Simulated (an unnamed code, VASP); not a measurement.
**Cross-check of C (amorphous film on crystalline C, (100)) between VASP and the unnamed code**

Wanted: the spread between two codes on one cell, functional and k mesh. The cell is taken from a series of runs on this material, whose earlier steps may have relaxed, scaled, displaced or heated it; both programs get it as it stands.

Calculated with the unnamed code; plane waves, with VASP 6.6.1 beside it; RPBE.

### 1. Set-up

The cell holds 216 atoms: 216 C. Its edges and angles: a = 10.698 Å, b = 10.698 Å, c = 22.983 Å, α = 90.0°, β = 90.0°, γ = 90.0°. It derives from C (diamond C). As first built, before any earlier steps moved the atoms or strained the cell (in the runner's words): A 3 x 3 x 3 block of diamond C (a = 3.566 A) with its (100) planes normal to z; the lower 33 % held fixed, the rest melted at 8000 K for 10 ps and cooled to 300 K at 100 K/ps with the Tersoff potential (Tersoff, Phys. Rev. B 39, 5566 (1989)); then all atoms free for 10 ps at 300 K, under. . Vacuum lies along c.

### 2. The unnamed code: single point, RPBE

The unnamed code runs on its default PAW (the set named soft_2) files.

With cell and atoms fixed, the geometry can't cause a difference; cores, projectors, grids and the points listed under the comparison can.

Input file input.yaml:

```yaml
crystal:
  lattice:
    - [10.698, 0.0, 0.0]
    - [0.0, 10.698, 0.0]
    - [0.0, 0.0, 22.98329]
  atoms:
    - { symbol: C, position: [0.05314, 0.12982, 0.90332] }
    - { symbol: C, position: [0.17165, 0.18278, 0.93204] }
    - { symbol: C, position: [0.0963, 0.25806, 0.97688] }
    - { symbol: C, position: [0.17117, 0.3398, 0.01651] }
    - { symbol: C, position: [0.25677, 0.09513, 0.97123] }
    - { symbol: C, position: [0.33902, 0.17835, 0.01516] }
    - { symbol: C, position: [0.22767, 0.30108, 0.90511] }
    - { symbol: C, position: [0.34112, 0.34815, 0.93895] }
    - { symbol: C, position: [0.13616, 0.39251, 0.90258] }
    - { symbol: C, position: [0.17648, 0.51278, 0.93453] }
    - { symbol: C, position: [0.08416, 0.58775, 0.9737] }
    - { symbol: C, position: [0.16788, 0.68121, 0.01594] }
    - { symbol: C, position: [0.25993, 0.43688, 0.97925] }
    - { symbol: C, position: [0.33243, 0.51882, 0.02013] }
    - { symbol: C, position: [0.22321, 0.6348, 0.90762] }
    - { symbol: C, position: [0.33632, 0.68825, 0.93951] }
    - { symbol: C, position: [0.13051, 0.7262, 0.906] }
    - { symbol: C, position: [0.18079, 0.84171, 0.93639] }
    - { symbol: C, position: [0.08733, 0.93026, 0.97031] }
    - { symbol: C, position: [0.16821, 0.01016, 0.01067] }
    - { symbol: C, position: [0.25738, 0.76478, 0.98413] }
    - { symbol: C, position: [0.34068, 0.84948, 0.02414] }
    - { symbol: C, position: [0.29828, 0.89375, 0.9085] }
    - { symbol: C, position: [0.34847, 0.00823, 0.93885] }
    - { symbol: C, position: [0.46413, 0.06248, 0.91053] }
    - { symbol: C, position: [0.50819, 0.18385, 0.93918] }
    - { symbol: C, position: [0.41794, 0.25906, 0.97937] }
    - { symbol: C, position: [0.5056, 0.35096, 0.02233] }
    - { symbol: C, position: [0.59804, 0.11051, 0.98179] }
    - { symbol: C, position: [0.67911, 0.19349, 0.01972] }
[... 180 atom lines left out ...]
    - { symbol: C, position: [0.53832, 0.86776, 0.27684] }
    - { symbol: C, position: [0.79555, 0.40465, 0.30759] }
    - { symbol: C, position: [0.9814, 0.49601, 0.23795] }
    - { symbol: C, position: [0.04832, 0.23547, 0.15767] }
    - { symbol: C, position: [0.6857, 0.3519, 0.2696] }
    - { symbol: C, position: [0.99822, 0.65316, 0.08333] }
kpoints:
  mp_grid: { grid: [1, 1, 1] }
hamiltonian:
  xc: rpbe
scf:
  occupations: { method: gaussian, width: 0.05 }
output:
  forces: true
  populations: true
  dos:
    method: { smearing: { sigma: 0.15 } }
    de: 0.1
    projected:
      site_lists:
        C: [C]
        crystal: [0, 1, 2, 3, 4, 5, 6, 7, 8, 9, 10, 11, 12, 13, 14, 15, 16, 17, 18, 19, 20, 21, 22, 23, 24, 25, 26, 27, 28, 29, 30, 31, 32, 33, 34, 35, 36, 37, 38, 39, 40, 41, 42, 43, 44, 45, 46, 47, 48, 49, 50, 51, 52, 53, 54, 55, 56, 57, 58, 59, 60, 61, 62, 63, 64, 65, 66, 67, 68, 69, 70, 71]
  eigenvalues: true
  write_density: true
  write_potential: true
  volumetric_format: npy
```

Command:

```
$ dft run input.yaml --threads 4 --pin off --max-ram 8192MiB --backend cpu --events-out ev --progress --plain --runs-dir out
```

Numbers of over 12 decimals in the logs are rounded to 6 here.

What it wrote:

```text
Engine: dft, x86_64-unknown-linux-gnu
Pseudopotentials: kind: paw
Pseudopotential: C, paw, valence charge 4, recommended cutoff 420 eV (normal), C.paw
Functional definition: RPBE
  parameter kappa = 0.804
  parameter beta = 0.066725
  exchange = rpbe_x(kappa = kappa, mu = beta*pi^2/3)
  correlation = pbe_c(beta = beta)
Crystal: 216 atoms, lattice volume = 2630.373 Å³
Basis set: ecut = 420 eV, 51353 PW (Γ), exchange–correlation on 144×144×320 points (8 copies of the dense FFT grid, shifted against one another)
Bands: 648, of which v1, the nominal top of the filled ones, is band 432 counted from 1 (431 counted from 0)
Symmetry: 1 space group operations
Space group: P1 (ITA 1), of the structure as read, at distance tolerance 1.4e-4 Å
k-points: 1
Non-local potential: C, projectors of the file, l = 0: 2, l = 1: 2, l = 2: 1
PAW form: soft (Blöchl's): semilocal exchange-correlation on the pseudo side does not see the compensation charge
PAW frozen core: C, regenerated for the run's functional, and the local potential with it (the file was generated under x = pbe(κ = 0.804, μ = 0.219515), c = pbe(β = 0.066725))
PAW one-centre angular grid: C, 110 points (default); XC on 64 Gauss nodes
Initial density: superposition of atomic densities (neutral atoms: chi_scale 0, normalization atom), corrected by the library's trained network
Initial wavefunctions: pseudopotential atomic-orbital guess
Functional: x = rpbe, c = pbe(β = 0.066725)
SCF iter   1: F=—  HF=-54327.771912 eV  |F-HF|=—  |Δ(HF+E_count)|=         —  Δρ=1.32e-2  dr2=1.71e1  ethr=1.77e-3  ⟨swp⟩=7.0  Hψ=3374  notcnv=0  defer=183
preconditioner: auto → LDOS  [insulator: Δε(μ)=0.149 eV  Ē_g=14.942 eV  σ=0.050 eV  W_gap=0.96  n_scr=508 (ndim 8)  ℏωp=21.3 eV  f_vac=0.400  D(μ)=4.90/eV (n_scr^D=4)  ε∞_Penn≈3.0  β→1.0]
SCF iter   2: F=—  HF=-54332.652284 eV  |F-HF|=—  |Δ(HF+E_count)|=    4.88e0  Δρ=1.98e-2  dr2=5.79e1  ethr=1.77e-3  ⟨swp⟩=3.0  Hψ=1036  notcnv=0  defer=206  recentre
SCF iter   3: F=—  HF=-54326.241691 eV  |F-HF|=—  |Δ(HF+E_count)|=    6.41e0  Δρ=4.97e-3  dr2=1.93e0  ethr=1.77e-3  ⟨swp⟩=3.0  Hψ=1037  notcnv=0  defer=195
SCF iter   4: F=—  HF=-54326.064468 eV  |F-HF|=—  |Δ(HF+E_count)|=   1.77e-1  Δρ=2.49e-3  dr2=3.06e-1  ethr=2.23e-4  ⟨swp⟩=2.0  Hψ=780  notcnv=0  defer=209
SCF iter   5: F=—  HF=-54326.068952 eV  |F-HF|=—  |Δ(HF+E_count)|=   4.48e-3  Δρ=1.97e-3  dr2=2.14e-1  ethr=3.54e-5  ⟨swp⟩=3.0  Hψ=809  notcnv=0  defer=209
SCF iter   6: F=—  HF=-54326.050684 eV  |F-HF|=—  |Δ(HF+E_count)|=   1.83e-2  Δρ=9.52e-4  dr2=4.62e-2  ethr=2.47e-5  ⟨swp⟩=2.0  Hψ=797  notcnv=0  defer=209
SCF iter   7: F=—  HF=-54326.048386 eV  |F-HF|=—  |Δ(HF+E_count)|=   2.30e-3  Δρ=6.38e-4  dr2=1.98e-2  ethr=5.34e-6  ⟨swp⟩=3.0  Hψ=864  notcnv=0  defer=209
SCF iter   8: F=—  HF=-54326.048062 eV  |F-HF|=—  |Δ(HF+E_count)|=   3.24e-4  Δρ=4.88e-4  dr2=1.12e-2  ethr=2.29e-6  ⟨swp⟩=2.0  Hψ=493  notcnv=0  defer=209
SCF iter   9: F=—  HF=-54326.047651 eV  |F-HF|=—  |Δ(HF+E_count)|=   4.11e-4  Δρ=3.23e-4  dr2=4.44e-3  ethr=1.29e-6  ⟨swp⟩=2.0  Hψ=493  notcnv=0  defer=209
SCF iter  10: F=—  HF=-54326.047464 eV  |F-HF|=—  |Δ(HF+E_count)|=   1.88e-4  Δρ=2.24e-4  dr2=1.92e-3  ethr=5.13e-7  ⟨swp⟩=3.0  Hψ=754  notcnv=0  defer=209
SCF iter  11: F=—  HF=-54326.047428 eV  |F-HF|=—  |Δ(HF+E_count)|=   3.55e-5  Δρ=1.61e-4  dr2=1.08e-3  ethr=2.23e-7  ⟨swp⟩=2.0  Hψ=615  notcnv=0  defer=209
SCF iter  12: F=—  HF=-54326.047346 eV  |F-HF|=—  |Δ(HF+E_count)|=   8.23e-5  Δρ=9.70e-5  dr2=3.68e-4  ethr=1.25e-7  ⟨swp⟩=2.0  Hψ=633  notcnv=0  defer=209
SCF iter  13: F=—  HF=-54326.047404 eV  |F-HF|=—  |Δ(HF+E_count)|=   5.85e-5  Δρ=5.20e-5  dr2=1.11e-4  ethr=4.25e-8  ⟨swp⟩=3.0  Hψ=930  notcnv=0  defer=209
SCF iter  14: F=—  HF=-54326.047412 eV  |F-HF|=—  |Δ(HF+E_count)|=   7.68e-6  Δρ=3.28e-5  dr2=4.43e-5  ethr=1.29e-8  ⟨swp⟩=2.0  Hψ=633  notcnv=0  defer=209
SCF iter  15: F=—  HF=-54326.049381 eV  |F-HF|=—  |Δ(HF+E_count)|=   1.97e-3  Δρ=2.18e-5  dr2=1.85e-5  ethr=5.13e-9  ⟨swp⟩=2.0  Hψ=815  notcnv=0  defer=209
SCF iter  16: F=—  HF=-54326.049386 eV  |F-HF|=—  |Δ(HF+E_count)|=   4.98e-6  Δρ=1.55e-5  dr2=9.85e-6  ethr=2.14e-9  ⟨swp⟩=2.0  Hψ=722  notcnv=0  defer=209
SCF iter  17: F=—  HF=-54326.049389 eV  |F-HF|=—  |Δ(HF+E_count)|=   3.45e-6  Δρ=7.84e-6  dr2=2.36e-6  ethr=1.14e-9  ⟨swp⟩=2.0  Hψ=729  notcnv=0  defer=209
SCF iter  18: F=—  HF=-54326.049390 eV  |F-HF|=—  |Δ(HF+E_count)|=   4.19e-7  Δρ=5.02e-6  dr2=9.16e-7  ethr=2.74e-10  ⟨swp⟩=2.0  Hψ=730  notcnv=0  defer=209
SCF iter  19: F=—  HF=-54326.049391 eV  |F-HF|=—  |Δ(HF+E_count)|=   7.49e-7  Δρ=3.59e-6  dr2=5.57e-7  ethr=1.06e-10  ⟨swp⟩=3.0  Hψ=863  notcnv=0  defer=209
SCF iter  20: F=—  HF=-54326.049391 eV  |F-HF|=—  |Δ(HF+E_count)|=   3.00e-7  Δρ=2.42e-6  dr2=2.78e-7  ethr=6.45e-11  ⟨swp⟩=3.0  Hψ=857  notcnv=0  defer=209
[...]
--- Löwdin populations: 216 sites ---
  site symbol       q [e]
     0      C      3.9873
     1      C      3.9744
     2      C      3.9291
     3      C      4.0018
     4      C      3.9857
     5      C      3.9814
     6      C      3.9708
     7      C      3.9802
     8      C      3.9815
     9      C      3.9824
    10      C      3.9513
    11      C      3.9948
    12      C      3.9609
    13      C      3.9866
    14      C      3.9652
    15      C      3.9713
    16      C      3.9803
    17      C      3.9714
    18      C      3.9797
    19      C      3.9768
    20      C      3.9461
    21      C      4.0001
    22      C      3.9795
    23      C      3.9662
[...]
208      C      3.9587
   209      C      3.9722
   210      C      3.9956
   211      C      3.9653
   212      C      3.9613
   213      C      3.9995
   214      C      3.9710
   215      C      3.9768
  spilling = 0.006521 (of n_electrons = 864.000000)
```

Run time: 98 s. Hardware: 4 threads of AMD EPYC 7R43 (Zen 3), shared host; peak memory 4.2 GiB.

In the SCF lines HF is the Harris–Foulkes energy and dr2 the Hartree energy of the density residual, in eV; the loop may stop once dr2 is under the threshold and the program's other checks hold. Hψ counts applications of the Hamiltonian.

### 3. VASP: single point, RPBE

The same cell, functional, mesh and smearing now go to VASP, with its own data sets.

Lines of VASP's logs that name or quote its potential files are left out.

Input file INCAR:

```
SYSTEM = C
PREC = Accurate
ENCUT = 520
EDIFF = 1E-06
NELM = 120
ISMEAR = 0
SIGMA = 0.05
LREAL = Auto
ALGO = Normal
GGA = RP
NBANDS = 583
LORBIT = 11
LWAVE = .FALSE.
LCHARG = .FALSE.
ISIF = 2
LASPH = .TRUE.
GGA_COMPAT = .FALSE.
```

Input file POSCAR:

```
C
1.0
   10.6980000000      0.0000000000      0.0000000000
    0.0000000000     10.6980000000      0.0000000000
    0.0000000000      0.0000000000     22.9832900000
C
216
Direct
    0.0531400000      0.1298200000      0.9033200000
    0.1716500000      0.1827800000      0.9320400000
    0.0963000000      0.2580600000      0.9768800000
    0.1711700000      0.3398000000      0.0165100000
    0.2567700000      0.0951300000      0.9712300000
    0.3390200000      0.1783500000      0.0151600000
    0.2276700000      0.3010800000      0.9051100000
    0.3411200000      0.3481500000      0.9389500000
    0.1361600000      0.3925100000      0.9025800000
    0.1764800000      0.5127800000      0.9345300000
    0.0841600000      0.5877500000      0.9737000000
    0.1678800000      0.6812100000      0.0159400000
    0.2599300000      0.4368800000      0.9792500000
    0.3324300000      0.5188200000      0.0201300000
    0.2232100000      0.6348000000      0.9076200000
    0.3363200000      0.6882500000      0.9395100000
    0.1305100000      0.7262000000      0.9060000000
    0.1807900000      0.8417100000      0.9363900000
    0.0873300000      0.9302600000      0.9703100000
    0.1682100000      0.0101600000      0.0106700000
    0.2573800000      0.7647800000      0.9841300000
    0.3406800000      0.8494800000      0.0241400000
    0.2982800000      0.8937500000      0.9085000000
    0.3484700000      0.0082300000      0.9388500000
    0.4641300000      0.0624800000      0.9105300000
    0.5081900000      0.1838500000      0.9391800000
    0.4179400000      0.2590600000      0.9793700000
    0.5056000000      0.3509600000      0.0223300000
    0.5980400000      0.1105100000      0.9817900000
    0.6791100000      0.1934900000      0.0197200000
[... 180 atom lines left out ...]
    0.5383200000      0.8677600000      0.2768400000
    0.7955500000      0.4046500000      0.3075900000
    0.9814000000      0.4960100000      0.2379500000
    0.0483200000      0.2354700000      0.1576700000
    0.6857000000      0.3519000000      0.2696000000
    0.9982200000      0.6531600000      0.0833300000
```

Input file KPOINTS:

```
Automatic mesh
0
Gamma
1 1 1
0 0 0
```

The projector-augmented-wave data sets are C (PBE family, release 64).

Command:

```
$ export OMP_NUM_THREADS=3
$ mpirun -np 1 vasp_gam
```

What it wrote:

```text
[banner, memory and clock lines left out]
running    1 mpi-ranks, on    1 nodes
[...]
Offloading initialized ...    1 GPUs detected
[...]
|                                                                             |
|               ----> ADVICE to this user running VASP <----                  |
|                                                                             |
|     You enforced a specific xc type in the INCAR file but a different       |
|     [... a line on the potential file left out ...]
|     I HOPE YOU KNOW WHAT YOU ARE DOING!                                     |
|                                                                             |

 LDA part: xc-table for (Slater+PW92), standard interpolation
 POSCAR, INCAR and KPOINTS ok, starting setup
[...]
entering main loop
       N       E                     dE             d eps       ncg     rms          rms(c)
DAV:   1     0.710406037422E+04    0.71041E+04   -0.48201E+05  1166   0.142E+03
DAV:   2    -0.108566041380E+04   -0.81897E+04   -0.77881E+04  1533   0.343E+02
DAV:   3    -0.179345890090E+04   -0.70780E+03   -0.69383E+03  1436   0.100E+02
DAV:   4    -0.181982951120E+04   -0.26371E+02   -0.26219E+02  1548   0.204E+01
[...]
DAV:  29    -0.174471748874E+04   -0.14538E-04   -0.81472E-07   956   0.757E-04    0.106E-03
DAV:  30    -0.174471749151E+04   -0.27741E-05   -0.16369E-07   948   0.414E-04    0.317E-04
DAV:  31    -0.174471749241E+04   -0.89299E-06   -0.10330E-07   900   0.282E-04
   1 F= -.17447175E+04 E0= -.17446916E+04  d E =-.517485E-01
```

From OUTCAR (step 3):

```text
  FREE ENERGIE OF THE ION-ELECTRON SYSTEM (eV)
  ---------------------------------------------------
  free  energy   TOTEN  =     -1744.7174924070 eV

  energy  without entropy=    -1744.6657438972  energy(sigma->0) =    -1744.69161815
```

The gap is under twice the smearing width, so the edge states are partly filled and the run can't tell a small gap from a semimetal.

### 4. Side by side

Known differences besides the potentials themselves: the cutoff is 420 eV in the unnamed code and 520 eV in VASP (PREC = Accurate, projectors in real space); the unnamed code makes its cores anew for this functional, VASP keeps those of its PBE data sets. Total energies have different zeros and are not compared.

The largest component of a force difference here is 59 meV/Å. Where the cell holds vacuum, a pressure given here is an average over it and none of the material.

### 5. Summary of results

| Property | Result |
| --- | --- |
| r.m.s. force difference (single point, RPBE) | 18 meV/Å |

What this shows: The r.m.s. force difference is 18 meV/Å (single point, RPBE), beyond the 12 meV/Å picked in this series as the mark of a large difference. What causes the difference of the single point, RPBE pair stays open here. How closely two codes agree says nothing of how well the functional describes the real material.

[Lines on the potential files, build, host, timing and source positions are cut from VASP's logs without a mark.]

[Logs are printed without paths, hosts, clocks, repeated set-up lines and the standing remarks that a program may print on its own settings, such as how far it seeks lower states.]

[Hosts, paths, dates, database ids (printed as entryN), source tags and the programs' standing remarks are cut or masked in the printed files.]

[VASP runs that did not converge can be left out without a line of their own.]
